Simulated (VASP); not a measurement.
# Li3Au in VASP: a series of runs, part 2 of 2

VASP 6.6.1. The steps go on from the part before.

## 4. Single point, PBEsol

INCAR

```
SYSTEM = Li3Au
PREC = Accurate
ENCUT = 520
EDIFF = 1E-7
ISMEAR = -1
SIGMA = 0.3
LREAL = .FALSE.
LASPH = .TRUE.
NELM = 60
ALGO = Normal
ISIF = 2
LWAVE = .FALSE.
LCHARG = .FALSE.
LDIPOL = .TRUE.
IDIPOL = 3
DIPOL = 0.5 0.5 0.500
GGA = PS
NBANDS = 42
```

KPOINTS

```
Automatic mesh
0
G
  9 9 1
  0 0 0
```

POSCAR

```
Li3Au
1.0
    4.3970540107      0.0000000000      0.0000000000
   -2.1985270053      3.8079604750      0.0000000000
    0.0000000000      0.0000000000     24.8729938061
Li Au
9 3
Direct
    0.3333333333      0.6666666667      0.3015318565
    0.0000000000      0.0000000000      0.3376169735
    0.3333333333      0.6666666667      0.4097872075
    0.0000000000      0.0000000000      0.4458723245
    0.6666666667      0.3333333333      0.4819574415
    0.0000000000      0.0000000000      0.5541276755
    0.6666666667      0.3333333333      0.5902127925
    0.3333333333      0.6666666667      0.6262979095
    0.6666666667      0.3333333333      0.6984681435
    0.6666666667      0.3333333333      0.3737020905
    0.3333333333      0.6666666667      0.5180425585
    0.0000000000      0.0000000000      0.6623830265
```

Potentials or basis: VASP PAW PBE potentials, release 64 (Li_sv, Au).

Launch:

```console
cat potpaw_PBE.64/Li_sv/POTCAR potpaw_PBE.64/Au/POTCAR > POTCAR
mpirun -np 1 vasp_std > vasp.out
```

OUTCAR:

```text
SYSTEM = Li3Au
   PREC = Accurate
   ENCUT = 520
   EDIFF = 1E-7
   ISMEAR = -1
   LREAL = .FALSE.
   LASPH = .TRUE.
   NELM = 60
   ISIF = 2
   GGA = PS

 ion  position               nearest neighbor table
   1  0.333  0.667  0.302-
   2  0.000  0.000  0.338-  10 2.69  10 2.69  10 2.69
   3  0.333  0.667  0.410-  10 2.69  10 2.69  11 2.69  10 2.69
   4  0.000  0.000  0.446-
   5  0.667  0.333  0.482-  11 2.69  11 2.69  10 2.69  11 2.69
   6  0.000  0.000  0.554-  11 2.69  11 2.69  11 2.69  12 2.69
   7  0.667  0.333  0.590-
   8  0.333  0.667  0.626-  12 2.69  12 2.69  12 2.69  11 2.69
   9  0.667  0.333  0.698-  12 2.69  12 2.69  12 2.69
  10  0.667  0.333  0.374-   3 2.69   2 2.69   3 2.69   2 2.69   2 2.69   5 2.69   3 2.69
  11  0.333  0.667  0.518-   5 2.69   6 2.69   5 2.69   6 2.69   6 2.69   3 2.69   8 2.69   5 2.69

  12  0.000  0.000  0.662-   8 2.69   9 2.69   8 2.69   9 2.69   9 2.69   8 2.69   6 2.69

  LATTYP: Found a hexagonal cell.
 ALAT       =     4.3970540107
 C/A-ratio  =     5.6567405689

  Lattice vectors:

 A1 = (   4.3970540107,   0.0000000000,   0.0000000000)
 A2 = (  -2.1985270053,   3.8079604750,   0.0000000000)
 A3 = (   0.0000000000,   0.0000000000,  24.8729938061)

Analysis of symmetry for initial positions (statically):
=====================================================================
 Subroutine PRICEL returns:
 Original cell was already a primitive cell.

 Routine SETGRP: Setting up the symmetry group for a
 hexagonal supercell.

 Subroutine GETGRP returns: Found  6 space group operations
 (whereof  6 operations were pure point group operations)
 out of a pool of 24 trial point group operations.

The static configuration has the point symmetry C_3v.

Analysis of symmetry for dynamics (positions and initial velocities):
=====================================================================
 Subroutine PRICEL returns:
 Original cell was already a primitive cell.

 Routine SETGRP: Setting up the symmetry group for a
[... 152 lines left out ...]

 number of electron      60.0000033 magnetization

 dipolmoment           0.000000      0.000000      0.002654 electrons x Angstroem

 Free energy of the ion-electron system (eV)
  ---------------------------------------------------
  ext. energy  EPLUGINS =         0.00000000
  ---------------------------------------------------
  free energy    TOTEN  =       -32.95227169 eV

  energy without entropy =      -31.68606821  energy(sigma->0) =      -32.31916995

 E-fermi :  -0.0764     XC(G=0):  -4.8432

 val. band max:       -0.0847552515   @ k =   0.3333   0.3333   0.0000
 cond. band min:      -0.0029961492   @ k =   0.4444   0.1111   0.0000
 fundamental gap:      0.0817591023
 Fermi energy:        -0.0763703772

 k-point     1 :       0.0000    0.0000    0.0000
  band No.  band energies     occupation
      1     -46.7878      2.00000
      2     -46.1655      2.00000
      3     -45.8084      2.00000
      4     -45.6863      2.00000
      5     -45.6656      2.00000
      6     -45.2718      2.00000
[... 529 lines left out ...]
     41       5.0000      0.00000
     42       5.5853      0.00000

------------------------ aborting loop because EDIFF is reached ----------------------------------------

 vacuum level on the upper side and lower side of the slab       (xc-potential included)        -0.144        -0.196

  FORCE on cell =-STRESS in cart. coord.  units (eV):
  Direction    XX          YY          ZZ          XY          YZ          ZX
  --------------------------------------------------------------------------------------
  -------------------------------------------------------------------------------------
  Total       -1.2763594     -1.2763594     -0.4640420     -0.0000000     -0.0000000      0.0000000
  in kB       -4.9102236     -4.9102236     -1.7851948     -0.0000000     -0.0000000      0.0000000
  external PRESSURE =      -3.8685474 kB  Pullay stress =       0.0000000 kB

 VOLUME and BASIS-vectors are now :
 -----------------------------------------------------------------------------
  energy-cutoff  :      520.00
  volume of cell :      416.47
      direct lattice vectors                 reciprocal lattice vectors
     4.397054011  0.000000000  0.000000000     0.227424998  0.131303884  0.000000000
    -2.198527005  3.807960475  0.000000000     0.000000000  0.262607768  0.000000000
     0.000000000  0.000000000 24.872993806     0.000000000  0.000000000  0.040204248

 POSITION                                       TOTAL-FORCE (eV/Angst)
 -----------------------------------------------------------------------------------
     -0.00000      2.53864      7.50000         0.000000     -0.000000     -0.005633
      0.00000      0.00000      8.39754         0.000000     -0.000000      0.271884
     -0.00000      2.53864     10.19263         0.000000     -0.000000     -0.004721
      0.00000      0.00000     11.09018        -0.000000     -0.000000     -0.005875
      2.19853      1.26932     11.98772         0.000000      0.000000     -0.031793
      0.00000      0.00000     13.78281        -0.000000     -0.000000      0.037602
      2.19853      1.26932     14.68036        -0.000000      0.000000     -0.062042
     -0.00000      2.53864     15.57790         0.000000     -0.000000      0.329955
      2.19853      1.26932     17.37299        -0.000000      0.000000      0.262160
      2.19853      1.26932      9.29509        -0.000000      0.000000     -0.269009
     -0.00000      2.53864     12.88527        -0.000000      0.000000      0.053425
      0.00000      0.00000     16.47545         0.000000      0.000000     -0.575954
 -----------------------------------------------------------------------------------
    total drift:                                0.000000     -0.000000      0.000463

  FREE ENERGIE OF THE ION-ELECTRON SYSTEM (eV)
  ---------------------------------------------------
  free  energy   TOTEN  =       -32.9522716938 eV

  energy  without entropy=      -31.6860682068  energy(sigma->0) =      -32.31916995

 vacuum level on the upper side and lower side of the slab         2.939         2.888
```

OSZICAR:

```text
N       E                     dE             d eps       ncg     rms          rms(c)
DAV:   1     0.428257108258E+03    0.42826E+03   -0.25092E+04  1072   0.133E+03
DAV:   2     0.252385240844E+02   -0.40302E+03   -0.37550E+03  1162   0.328E+02
DAV:   3    -0.208254632880E+02   -0.46064E+02   -0.44947E+02  1562   0.874E+01
DAV:   4    -0.348703507438E+02   -0.14045E+02   -0.13832E+02  2016   0.435E+01
[... 17 lines left out ...]
DAV:  22    -0.329522623068E+02   -0.27463E-04   -0.16245E-06   840   0.211E-03    0.608E-04
DAV:  23    -0.329522690549E+02   -0.67481E-05   -0.40892E-07   856   0.112E-03    0.335E-04
DAV:  24    -0.329522712027E+02   -0.21477E-05   -0.17774E-07   816   0.781E-04    0.209E-04
DAV:  25    -0.329522716059E+02   -0.40322E-06   -0.45286E-08   856   0.440E-04    0.166E-04
DAV:  26    -0.329522716938E+02   -0.87920E-07   -0.14262E-08   824   0.358E-04
   1 F= -.32952272E+02 E0= -.32319170E+02  d E =-.126620E+01
```

stdout:

```text
POSCAR found type information on POSCAR LiAu
 POSCAR found :  2 types and      12 ions
 scaLAPACK will be used
 -----------------------------------------------------------------------------
|                                                                             |
|                                                                             |
|     You enforced a specific xc type in the INCAR file but a different       |
|     I HOPE YOU KNOW WHAT YOU ARE DOING!                                     |
|                                                                             |
 -----------------------------------------------------------------------------

 LDA part: xc-table for (Slater+PW92), standard interpolation
 POSCAR, INCAR and KPOINTS ok, starting setup
 FFT: planning ... GRIDC
 FFT: planning ... GRID_SOFT
 FFT: planning ... GRID
 WAVECAR not read
 entering main loop
```

Wall time 17 min (1 thread of Intel Xeon 8259CL, shared host); peak memory 0.63 GiB.

What came out:

| Item | Value |
| --- | --- |
| Free energy | -32.9523 eV |
| Largest force | 0.576 eV/Å |
| Band gap on the k mesh | zero (bands 30 and 31 overlap by 1.26 eV) |

Forces in eV/Å, atoms in the order of the input:
```
Li   0.000  0.000 -0.006
Li   0.000  0.000  0.272
Li   0.000  0.000 -0.005
Li   0.000  0.000 -0.006
Li   0.000  0.000 -0.032
Li   0.000  0.000  0.038
Li   0.000  0.000 -0.062
Li   0.000  0.000  0.330
Li   0.000  0.000  0.262
Au   0.000  0.000 -0.269
Au   0.000  0.000  0.053
Au   0.000  0.000 -0.576
```

Levels at points of the mesh, in eV from the Fermi level:
```
           k point  band 27  band 28  band 29  band 30  band 31  band 32  band 33  band 34
(0.00, 0.00, 0.00)    -3.74    -1.59    -0.43     0.92     2.19     3.15     3.26     3.33
```

Caveat: the cutoff is under 1.25 times the usual one of these potentials, so pressure, stress and relaxed cells hold a basis-set (Pulay) error; so wide a smearing shifts energies and pressures; the PAW data sets were made with another functional, which shifts forces and pressure a little; spin-orbit coupling is left out, which moves the levels of the heavy elements.

## 5. Overview

| cell | smearing | gap on the mesh (eV) | largest force (eV/Å) |
| --- | --- | --- | --- |
| a = 4.397, b = 4.397, c = 17.693 Å, angles 90.0, 90.0, 120.0°, 4 atoms, atomic positions A | gaussian 0.1 eV | none | 0.85 |
| a = 4.397, b = 4.397, c = 24.873 Å, angles 90.0, 90.0, 120.0°, 12 atoms, atomic positions B | gaussian 0.1 eV | none | 0.59 |
| a = 4.397, b = 4.397, c = 24.873 Å, angles 90.0, 90.0, 120.0°, 12 atoms, atomic positions B | fermi-dirac 0.3 eV | none | 0.58 |

Alike in all rows: task single point; level PBEsol; potentials or basis VASP PAW PBE potentials, release 64 (Li_sv, Au); no spin polarisation; k mesh 9 × 9 × 1; cutoff (eV) 520.

Caveats: the cutoff is under 1.25 times the usual one of these potentials, so pressure, stress and relaxed cells hold a basis-set (Pulay) error; the PAW data sets were made with another functional, which shifts forces and pressure a little; spin-orbit coupling is left out, which moves the levels of the heavy elements; so wide a smearing shifts energies and pressures (at least some runs).

Total energies depend on the potentials used, so only differences within one code and one set of settings carry meaning.

The gap in the log of VASP goes by the Fermi energy; the results here count the filled bands.